For the equation of state of body-centred cubic rubidium, an experienced user of density-functional theory goes straight to PBEsol. The bulk modulus K₀ depends steeply on the equilibrium volume, so the functional must first get the cell right. LDA usually makes alkali metals too small and too stiff, and PBE tends the other way. PBEsol, designed for the lattices of solids, should fall between them at a similar price. A hybrid would add much cost and little benefit in a nearly-free-electron metal. The random-phase approximation would describe the attraction between the large, polarisable ion cores, but at far greater expense. With one atom per cell, a few volumes take minutes on one core, and PBE repeats them as a cheap check of how much the choice matters.

The measured values come from "Behavior of Rubidium at Over 8-fold Static Compression" (2021, doi:10.1103/PhysRevB.103.224103), where rubidium was compressed without a pressure medium and copper powder served as the gauge.

| quantity, as the paper describes it | measured | unit | conditions | method | source |
| --- | --- | --- | --- | --- | --- |
| bulk modulus: zero-pressure K0, Vinet fit to bcc data below 7 GPa | 2.46 ± 0.07 | GPa | room temperature | x-ray diffraction, Vinet EoS | this paper |
| bulk modulus derivative: K' from Vinet fit to bcc data below 7 GPa | 4.12 ± 0.06 | – | room temperature | x-ray diffraction, Vinet EoS | this paper |

Both numbers come from one fit, together with the ambient volume of 92.9 Å³ per atom, to data between 0.051 and 7 GPa. The paper also cites earlier values of 2.301 ± 0.003 GPa and 4.1 ± 0.3, and calls the agreement excellent. For K₀, however, the gap of about 0.16 GPa between the two values is more than twice the newer fit's stated error. The paper's much smaller K₀ values, 0.15 and 0.17 GPa, extrapolate fits made above 30 GPa to other phases and do not describe the bcc metal.

The calculations used VASP 6.6.1. In the central PBEsol point below, `GGA = PS` selects the functional and `ISIF = 2` holds the cell fixed. The table at the end of the output supplies the energies for a third-order Birch-Murnaghan fit.

Input:

```
=== INCAR ===
PREC = Accurate ; ENCUT = 600
EDIFF = 1E-7 ; ISMEAR = 1
SIGMA = 0.1 ; LREAL = F
LASPH = T ; NELM = 80
ALGO = Normal ; ISIF = 2
LWAVE = F ; LCHARG = F
GGA = PS ; IBRION = 2
NSW = 40 ; EDIFFG = -0.01
=== KPOINTS ===
Automatic mesh
0
Gamma
  10 10 10
=== POSCAR ===
Rb
1.0
   -2.7888918178      2.7888918178      2.7888918178
    2.7888918178     -2.7888918178      2.7888918178
    2.7888918178      2.7888918178     -2.7888918178
  Rb
     1
Direct
     0.0000000000000000    0.0000000000000000    0.0000000000000000
=== PAW datasets ===
Rb_sv (PBE set)
[the cell comes from an earlier relaxation]
```

Launched with:

```
mpirun -np 1 vasp_std > vasp.out
```

Output ([...] marks what is left out):

```
--- OSZICAR ---
N       E                     dE             d eps       ncg     rms          rms(c)
[...]
DAV:  10    -0.102104672333E+01    0.35544E-06   -0.33569E-06  1136   0.124E-02    0.576E-04
DAV:  11    -0.102104673725E+01   -0.13916E-07   -0.79371E-08   952   0.212E-03
   1 F= -.10210467E+01 E0= -.10207761E+01  d E =-.102105E+01
--- OUTCAR ---
 Subroutine INISYM returns: Found 48 space group operations
 Found     47 irreducible k-points:
   k-points           NKPTS =     47   k-points in BZ     NKDIM =     47   number of bands    NBANDS=      8
[...]
  in kB       -0.0547753     -0.0547753     -0.0547753      0.0000000      0.0000000      0.0000000
  external PRESSURE =      -0.0547753 kB  Pullay stress =       0.0000000 kB
[...]
 VOLUME and BASIS-vectors are now :
  energy-cutoff  :      600.00
  volume of cell :       86.77
      direct lattice vectors                 reciprocal lattice vectors
    -2.788891818  2.788891818  2.788891818     0.000000000  0.179282680  0.179282680
     2.788891818 -2.788891818  2.788891818     0.179282680  0.000000000  0.179282680
     2.788891818  2.788891818 -2.788891818     0.179282680  0.179282680  0.000000000
[...]
 POSITION                                       TOTAL-FORCE (eV/Angst)
      0.00000      0.00000      0.00000         0.000000     -0.000000     -0.000000
[...]
  FREE ENERGIE OF THE ION-ELECTRON SYSTEM (eV)
  free  energy   TOTEN  =        -1.0210467372 eV
  energy  without entropy=       -1.0202347173  energy(sigma->0) =       -1.02077606
[...]
 reached required accuracy - stopping structural energy minimisation
[...]
[table of the fit, gathered from the runs at each volume]
  V (A^3/cell)   E(sigma->0) (eV)   P (GPa)
      81.5611        -1.017736      0.20
      83.2964        -1.019501      0.12
      85.0317        -1.020490      0.06
      86.7671        -1.020776     -0.01
      88.5024        -1.020421     -0.06
      90.2378        -1.019486     -0.11
      91.9731        -1.018023     -0.16
```

Time: 43 s of wall time (41 s of CPU time) on 1 MPI rank of Intel Xeon Platinum 8488C (Sapphire Rapids), shared host; peak memory 0.24 GiB.

The seven energies span only 3 meV. The 10×10×10 mesh and 0.1 eV smearing may therefore leave an error of some per cent in K₀ and more in its pressure derivative K′. That is a conjecture, which a denser mesh at the same volumes would test.

The LDA point changes the functional, the dataset and the cell, which shrinks from 86.77 to 78.04 Å³.

The input, as changes against the previous one (- removed, + added):

```diff
-INCAR: GGA = PS
-POSCAR: -2.78889 2.78889 2.78889
-POSCAR: 2.78889 -2.78889 2.78889
-POSCAR: 2.78889 2.78889 -2.78889
+POSCAR: -2.69202 2.69202 2.69202
+POSCAR: 2.69202 -2.69202 2.69202
+POSCAR: 2.69202 2.69202 -2.69202
-PAW: Rb_sv (PBE set)
+PAW: Rb_sv (LDA set)
```

Run as:

```
mpirun -np 1 vasp_std > vasp.out
```

Output ([...] marks what is left out):

```
--- OSZICAR ---
N       E                     dE             d eps       ncg     rms          rms(c)
[...]
DAV:  10    -0.105544615035E+01   -0.23779E-07   -0.31773E-06  1176   0.114E-02    0.960E-04
DAV:  11    -0.105544616470E+01   -0.14350E-07   -0.54098E-08   880   0.168E-03
   1 F= -.10554462E+01 E0= -.10550565E+01  d E =-.105545E+01
--- OUTCAR ---
 Subroutine INISYM returns: Found 48 space group operations
 Found     47 irreducible k-points:
   k-points           NKPTS =     47   k-points in BZ     NKDIM =     47   number of bands    NBANDS=      8
[...]
  in kB       -0.0421046     -0.0421046     -0.0421046     -0.0000000      0.0000000     -0.0000000
  external PRESSURE =      -0.0421046 kB  Pullay stress =       0.0000000 kB
[...]
 VOLUME and BASIS-vectors are now :
  energy-cutoff  :      600.00
  volume of cell :       78.04
      direct lattice vectors                 reciprocal lattice vectors
    -2.692017998  2.692017998  2.692017998     0.000000000  0.185734271  0.185734271
     2.692017998 -2.692017998  2.692017998     0.185734271  0.000000000  0.185734271
     2.692017998  2.692017998 -2.692017998     0.185734271  0.185734271  0.000000000
[...]
 POSITION                                       TOTAL-FORCE (eV/Angst)
      0.00000      0.00000      0.00000        -0.000000     -0.000000     -0.000000
[...]
  FREE ENERGIE OF THE ION-ELECTRON SYSTEM (eV)
  free  energy   TOTEN  =        -1.0554461647 eV
  energy  without entropy=       -1.0542773142  energy(sigma->0) =       -1.05505655
[...]
 reached required accuracy - stopping structural energy minimisation
[...]
[table of the fit, gathered from the runs at each volume]
  V (A^3/cell)   E(sigma->0) (eV)   P (GPa)
      73.3536        -1.051581      0.24
      74.9144        -1.053564      0.15
      76.4751        -1.054697      0.07
      78.0358        -1.055057     -0.00
      79.5965        -1.054712     -0.07
      81.1572        -1.053727     -0.13
      82.7179        -1.052159     -0.19
```

The run used 20 s of wall time (20 s of CPU time) on 1 MPI rank of Intel Xeon Platinum 8488C (Sapphire Rapids), shared host; peak memory 0.2 GiB.

The next table sets the fitted values beside experiment.

| quantity | level | computed | measured | computed − measured | CPU time in min (processor) |
| --- | --- | --- | --- | --- | --- |
| bulk modulus (GPa) | LDA (equation of state) | 3.6 | 2.46 ± 0.07 | +1.2 (+46.8 %) | 2.3 (Xeon 8488C) |
|  | PBE (equation of state) | 2.8 |  | +0.3 (+13.6 %) | 3.5 (Xeon 8488C) |
|  | PBE+D3(BJ) (equation of state) | 3.2 |  | +0.7 (+29.4 %) | 2.1 (Xeon 8488C) |
|  | PBEsol (equation of state) | 3.0 |  | +0.5 (+20.5 %) | 4.5 (Xeon 8488C) |
| pressure derivative of bulk modulus | PBEsol | 3.82 | 4.12 ± 0.06 | −0.30 (−7.3 %) | 4.5 (Xeon 8488C) |
|  | PBE | 3.86 |  | −0.26 (−6.3 %) | 3.5 (Xeon 8488C) |

Every level gives too large a K₀, PBEsol by 20.5 %. The runs have static nuclei, whereas room temperature is less than 20 K below rubidium's melting point, and the metal has by then swollen by roughly 6 % from its cold volume (both recalled). The printed energies show what such swelling does. Their curvature at the three largest PBEsol volumes, centred 4 % above equilibrium, gives about 2.5 GPa. Expansion is thus large enough to explain most or all of the PBEsol miss, but this is an estimate and not a proof: it omits the direct effect of the vibrations on stiffness and the possible mesh error. The PBEsol cell itself is only 1.4 % smaller in volume than the deposited start cell, measured near 78 K (recalled), a small error beside the expansion. The low-temperature bulk modulus, recalled as roughly 3 GPa, points the same way.

The same estimate for LDA still gives about 3.1 GPa. Its lattice constant of 5.384 Å is also well short of the 5.605 Å of that cold cell, a reference good to about 1 % at best. Here overbinding is a real part of the error.

PBE is closest to the room-temperature K₀, but its static cell, about 91 Å³ per atom, is already nearly as large as the warm metal's. Thermal expansion would lower its K₀ too, perhaps below the measured values.

K′ errs the other way. Expansion should raise it, by roughly 0.2 if the Birch-Murnaghan curve is followed out to the expanded volume, which would cover much of the PBEsol shortfall. The fits also differ: experiment used a Vinet form down to about half the ambient volume, the calculations a Birch-Murnaghan form within 6 % of equilibrium. A Vinet fit to energies computed up to 7 GPa would show how much this matters. The remaining levels are also low:

| quantity | level | computed | measured | computed − measured | CPU time in min (processor) |
| --- | --- | --- | --- | --- | --- |
| pressure derivative of bulk modulus | LDA | 3.71 | 4.12 ± 0.06 | −0.41 (−10.0 %) | 2.3 (Xeon 8488C) |
|  | PBE+D3(BJ) | 3.73 |  | −0.39 (−9.5 %) | 2.1 (Xeon 8488C) |

PBE came nearer than PBEsol on both quantities, in 3.5 min of CPU time against 4.5 min. LDA and PBE+D3(BJ) took about half the PBEsol time, but the dispersion term saves no work over plain PBE, so gaps of this size on shared hosts show no real economy. The K₀ values of PBE, PBEsol and PBE+D3(BJ) differ by no more than the thermal softening, so choosing PBEsol brought no demonstrable gain; only LDA can be set aside. Relaxations with AM05 and RPBE were planned but did not finish in time.

1 further measured value of the paper is not compared: no computed quantity was judged alike, the conditions lie outside the computed range, the units could not be converted, or the value follows from others.

Results with r2SCAN are not shown here.
